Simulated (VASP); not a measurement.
# TmTl (Pm-3m) in VASP: single point with PBEsol

Aim: the single point of TmTl with PBEsol.

Program: VASP 6.6.1. These are calculated values, not measurements. Logs are shortened: lines on timing, memory, paths and dates and some standing lists are left out, and cuts for length are marked.

## (1) The cell of the first run

Symmetry: Pm-3m, No. 221, cubic system. The conventional cell has a = 3.765 Å, b = 3.765 Å, c = 3.765 Å, α = 90.00°, β = 90.00°, γ = 90.00°. Within 4.3 Å of Tm (site symmetry m-3m) lie 8 Tl at 3.26 Å and 6 Tm at 3.76 Å. Tl (site symmetry m-3m) has 8 Tm at 3.26 Å and 6 Tl at 3.76 Å within 4.3 Å.

## (2) Single point, PBEsol, collinear spin, ferromagnetic start

File INCAR:

```
SYSTEM = TmTl
PREC = Accurate ; ENCUT = 520
EDIFF = 1E-6 ; ISMEAR = 0
SIGMA = 0.15 ; LREAL = .False.
LASPH = .True. ; NELM = 150
ALGO = Normal ; ISIF = 2
LWAVE = .False. ; LCHARG = .True.
ISPIN = 2 ; MAGMOM = 1.37 0
LORBIT = 11 ; LMAXMIX = 6
GGA = PS ; LELF = .True.
LVHAR = .True. ; NBANDS = 29
```

File KPOINTS:

```
Automatic mesh
0
Gamma
  12 12 12
  0 0 0
```

File POSCAR:

```
TmTl
1.0
    3.7649893357      0.0000000000      0.0000000000
    0.0000000000      3.7649893357      0.0000000000
    0.0000000000      0.0000000000      3.7649893357
Tm Tl
1 1
Direct
    0.5000000000      0.5000000000      0.5000000000
    0.0000000000      0.0000000000      0.0000000000
```

Potentials or basis: VASP PAW PBE potentials, release 64 (Tm, Tl_d).

On the command line:

```bash
cat potpaw_PBE.64/Tm/POTCAR potpaw_PBE.64/Tl_d/POTCAR > POTCAR
mpirun -np 1 vasp_std > vasp.out
```

OUTCAR:

```text
SYSTEM = TmTl
   PREC = Accurate
   ENCUT = 520
   EDIFF = 1E-6
   ISMEAR = 0
   LREAL = .False.
   LASPH = .True.
   NELM = 150
   ISIF = 2
   ISPIN = 2
   LORBIT = 11
   GGA = PS

 ion  position               nearest neighbor table
   1  0.500  0.500  0.500-   2 3.26   2 3.26   2 3.26   2 3.26   2 3.26   2 3.26   2 3.26   2 3.26

   2  0.000  0.000  0.000-   1 3.26   1 3.26   1 3.26   1 3.26   1 3.26   1 3.26   1 3.26   1 3.26

  LATTYP: Found a simple cubic cell.
 ALAT       =     3.7649893357

  Lattice vectors:

 A1 = (   3.7649893357,   0.0000000000,   0.0000000000)
 A2 = (   0.0000000000,   3.7649893357,   0.0000000000)
 A3 = (   0.0000000000,   0.0000000000,   3.7649893357)

Analysis of symmetry for initial positions (statically):
=====================================================================
 Subroutine PRICEL returns:
 Original cell was already a primitive cell.

 Routine SETGRP: Setting up the symmetry group for a
 simple cubic supercell.

 Subroutine GETGRP returns: Found 48 space group operations
 (whereof 48 operations were pure point group operations)
 out of a pool of 48 trial point group operations.

The static configuration has the point symmetry O_h .

Analysis of symmetry for dynamics (positions and initial velocities):
=====================================================================
 Subroutine PRICEL returns:
 Original cell was already a primitive cell.

 Routine SETGRP: Setting up the symmetry group for a
 simple cubic supercell.

 Subroutine GETGRP returns: Found 48 space group operations
 (whereof 48 operations were pure point group operations)
 out of a pool of 48 trial point group operations.

The dynamic configuration has the point symmetry O_h .

Analysis of structural, dynamic, and magnetic symmetry:
=====================================================================
 Subroutine PRICEL returns:
 Original cell was already a primitive cell.

 Routine SETGRP: Setting up the symmetry group for a
 simple cubic supercell.

 Subroutine GETGRP returns: Found 48 space group operations
 (whereof 48 operations were pure point group operations)
 out of a pool of 48 trial point group operations.

The overall configuration has the point symmetry O_h .

 Subroutine INISYM returns: Found 48 space group operations
 (whereof 48 operations are pure point group operations),
 and found     1 'primitive' translations

----------------------------------------------------------------------------------------

                                     Primitive cell

  volume of cell :      53.3693

  direct lattice vectors                    reciprocal lattice vectors
     3.764989336  0.000000000  0.000000000     0.265605002  0.000000000  0.000000000
     0.000000000  3.764989336  0.000000000     0.000000000  0.265605002  0.000000000
     0.000000000  0.000000000  3.764989336     0.000000000  0.000000000  0.265605002

  length of vectors
     3.764989336  3.764989336  3.764989336     0.265605002  0.265605002  0.265605002

  position of ions in fractional coordinates (direct lattice)
     0.500000000  0.500000000  0.500000000
     0.000000000  0.000000000  0.000000000

  ion indices of the primitive-cell ions
   primitive index   ion index
                 1           1
                 2           2

----------------------------------------------------------------------------------------

 KPOINTS: Automatic mesh

Automatic generation of k-mesh.
 Grid dimensions read from file:
 generate k-points for:   12   12   12

 Generating k-lattice:

  Cartesian coordinates                     Fractional coordinates (reciprocal lattice)
     0.022133750  0.000000000  0.000000000     0.083333333  0.000000000  0.000000000
     0.000000000  0.022133750  0.000000000     0.000000000  0.083333333  0.000000000
     0.000000000  0.000000000  0.022133750     0.000000000  0.000000000  0.083333333

  Length of vectors
     0.022133750  0.022133750  0.022133750

  Shift w.r.t. Gamma in fractional coordinates (k-lattice)
     0.000000000  0.000000000  0.000000000

 Subroutine IBZKPT returns following result:
 ===========================================

 Found     84 irreducible k-points:

 Following reciprocal coordinates:
            Coordinates               Weight
  0.000000  0.000000  0.000000      1.000000
  0.083333  0.000000  0.000000      6.000000
  0.166667  0.000000  0.000000      6.000000
  0.250000  0.000000  0.000000      6.000000
  0.333333  0.000000  0.000000      6.000000
  0.416667  0.000000  0.000000      6.000000
[... 16 lines left out ...]
  0.333333  0.333333  0.000000     12.000000
  0.416667  0.333333  0.000000     24.000000
 [... further k-points ...]
   k-points           NKPTS =     84   k-points in BZ     NKDIM =     84   number of bands    NBANDS=     29
   number of dos      NEDOS =    301   number of ions     NIONS =      2
   total plane-waves  NPLWV =  21952
   dimension x,y,z NGX =    28 NGY =   28 NGZ =   28
   dimension x,y,z NGXF=    56 NGYF=   56 NGZF=   56
   ions per type =               1   1
   NGX,Y,Z   is equivalent  to a cutoff of  12.36, 12.36, 12.36 a.u.
   NGXF,Y,Z  is equivalent  to a cutoff of  24.73, 24.73, 24.73 a.u.
 SYSTEM =  TmTl
   PREC   = accura    normal or accurate (medium, high low for compatibility)
   ISTART =      0    job   : 0-new  1-cont  2-samecut
   ICHARG =      2    charge: 1-file 2-atom 10-const
   ISPIN  =      2    spin polarized calculation?
   LNONCOLLINEAR =      F non collinear calculations
   LSORBIT =      F    spin-orbit coupling
   LASPH  =      T    aspherical Exc in radial PAW
   ENCUT  =  520.0 eV  38.22 Ry    6.18 a.u.   7.00  7.00  7.00*2*pi/ulx,y,z
   NELM   =    150;   NELMIN=  2; NELMDL= -5     # of ELM steps
   EDIFF  = 0.1E-05   stopping-criterion for ELM
   LREAL  =      F    real-space projection
   EDIFFG = 0.1E-04   stopping-criterion for IOM
   NSW    =      0    number of steps for IOM
   IBRION =     -1    ionic relax: 0-MD 1-quasi-New 2-CG
   NFREE  =      0    steps in history (QN), initial steepest desc. (CG)
   ISIF   =      2    stress and relaxation
   ISYM   =      2    0-nonsym 1-usesym 2-fastsym
   POTIM  = 0.5000    time-step for ionic-motion
   TEBEG  =    0.0;   TEEND  =   0.0 temperature during run
   PSTRESS=    0.0 pullay stress
   NELECT =      36.0000    total number of electrons
   NUPDOWN=      -1.0000    fix difference up-down
   EMIN   =  10.00;   EMAX   =-10.00  energy-range for DOS
   EFERMI =   0.00;   METHOD = LEGACY
   ISMEAR =     0;   SIGMA  =   0.15  broadening in eV -4-tet -1-fermi 0-gaus
   EFERMI_NEDOS =   21; number of points for ismear=-14 and -15
   IALGO  =     38    algorithm
   IMIX   =      4    mixing-type and parameters
     AMIX     =   0.40;   BMIX     =  1.00
     AMIX_MAG =   1.60;   BMIX_MAG =  1.00
  volume/ion in A,a.u.               =      26.68       180.08
  Fermi-wavevector in a.u.,A,eV,Ry     =   1.435749  2.713173 28.046720  2.061376
  Thomas-Fermi vector in A             =   2.555013
   LORBIT       =     11    0 simple, 1 ext, 2 COOP (PROOUT), +10 PAW based schemes
   GGA     = PS    functional components
   LHFCALC =     F    Hartree Fock is set to
   AEXX    =    0.0000 exact exchange contribution
   IVDW    =     0    specifies the selected vdW correction
   LEPSILON=     F    determine dielectric tensor
   LRPA    =     F    only Hartree local field effects (RPA)
 spin polarized calculation
 Gauss-broadening in eV      SIGMA  =   0.15
  energy-cutoff  :      520.00
  volume of cell :       53.37
 maximum number of plane-waves:      1472
   NGX = 15   NGY = 15   NGZ = 15

 number of electron      36.0000006 magnetization       1.2732506

 Free energy of the ion-electron system (eV)
  ---------------------------------------------------
  ext. energy  EPLUGINS =         0.00000000
  ---------------------------------------------------
  free energy    TOTEN  =        -8.01019603 eV

  energy without entropy =       -7.89120073  energy(sigma->0) =       -7.95069838

 E-fermi :   5.0473     XC(G=0): -10.8614

 val. band max:        5.0472992182   @ k =   0.5000   0.4167   0.1667
 cond. band min:       5.0476311532   @ k =   0.4167   0.4167   0.3333
 fundamental gap:      0.0003319350
 Fermi energy:         5.0473197958

 spin component 1

 k-point     1 :       0.0000    0.0000    0.0000
  band No.  band energies     occupation
      1     -45.4687      1.00000
      2     -18.6676      1.00000
      3     -18.6676      1.00000
      4     -18.6676      1.00000
      5      -6.5973      1.00000
      6      -6.5973      1.00000
[... 21 lines left out ...]
     28      17.0122      0.00000
     29      17.3492      0.00000
[... 705 lines left out ...]
 k-point    24 :       0.4167    0.3333    0.0000
  band No.  band energies     occupation
      1     -45.4596      1.00000
      2     -18.8233      1.00000
      3     -18.7858      1.00000
      4     -18.6408      1.00000
      5      -6.5531      1.00000
      6      -6.4800      1.00000
[... 21 lines left out ...]
     28      15.8795      0.00000
     29      17.4873      0.00000

 [... further k-points ...]

 spin component 2

 k-point     1 :       0.0000    0.0000    0.0000
  band No.  band energies     occupation
      1     -44.9326      1.00000
      2     -18.2914      1.00000
      3     -18.2914      1.00000
      4     -18.2914      1.00000
      5      -6.5955      1.00000
      6      -6.5955      1.00000
[... 21 lines left out ...]
     28      17.0628      0.00000
     29      17.4139      0.00000
[... 705 lines left out ...]
 k-point    24 :       0.4167    0.3333    0.0000
  band No.  band energies     occupation
      1     -44.9230      1.00000
      2     -18.4547      1.00000
      3     -18.4153      1.00000
      4     -18.2633      1.00000
      5      -6.5502      1.00000
      6      -6.4782      1.00000
[... 21 lines left out ...]
     28      15.9659      0.00000
     29      17.5775      0.00000

 [... further k-points ...]
[... 5 lines left out ...]
  --------------------------------------------------------------------------------------
  -------------------------------------------------------------------------------------
  Total       -0.0600771     -0.0600771     -0.0600771     -0.0000000     -0.0000000     -0.0000000
  in kB       -1.8035517     -1.8035517     -1.8035517     -0.0000000     -0.0000000     -0.0000000
  external PRESSURE =      -1.8035517 kB  Pullay stress =       0.0000000 kB

 VOLUME and BASIS-vectors are now :
 -----------------------------------------------------------------------------
  energy-cutoff  :      520.00
  volume of cell :       53.37
      direct lattice vectors                 reciprocal lattice vectors
     3.764989336  0.000000000  0.000000000     0.265605002  0.000000000  0.000000000
     0.000000000  3.764989336  0.000000000     0.000000000  0.265605002  0.000000000
     0.000000000  0.000000000  3.764989336     0.000000000  0.000000000  0.265605002

 POSITION                                       TOTAL-FORCE (eV/Angst)
 -----------------------------------------------------------------------------------
      1.88249      1.88249      1.88249         0.000000      0.000000      0.000000
      0.00000      0.00000      0.00000         0.000000      0.000000      0.000000
 -----------------------------------------------------------------------------------
    total drift:                                0.000000      0.000000      0.000000

  FREE ENERGIE OF THE ION-ELECTRON SYSTEM (eV)
  ---------------------------------------------------
  free  energy   TOTEN  =        -8.0101960304 eV

  energy  without entropy=       -7.8912007302  energy(sigma->0) =       -7.95069838

 total charge

# of ion       s       p       d       f       tot
--------------------------------------------------
    1        2.144   5.970   0.358  12.546  21.018
    2        1.085   0.673   9.594   0.000  11.352
--------------------------------------------------
tot          3.229   6.643   9.952  12.546  32.370

 magnetization (x)

# of ion       s       p       d       f       tot
--------------------------------------------------
    1        0.002  -0.012   0.011   1.240   1.241
    2        0.001   0.005  -0.001   0.000   0.005
--------------------------------------------------
tot          0.003  -0.007   0.010   1.240   1.246
```

Wall time 6.7 min (1 thread of AMD EPYC 7R13 (Zen 3), shared host); peak memory 0.32 GiB.

What came out:

```
Free energy                                           : -8.0102 eV
Pressure                                              : -0.2 GPa
Net moment                                            : 1.27 μB per cell
Site moments                                          : Tm +1.24; Tl +0.01 μB
Valence electrons inside the program's atomic spheres : Tm 21.02; Tl 11.35
```

Caveat: the magnetic or orbital state may not be the lowest; the PAW data sets were made with another functional, which shifts forces and pressure a little; spin-orbit coupling is left out, which moves the levels of the heavy elements; semilocal functionals describe open f shells poorly, which spoils levels, moments and volumes. The state reached can hang on the start; a lower one may exist.
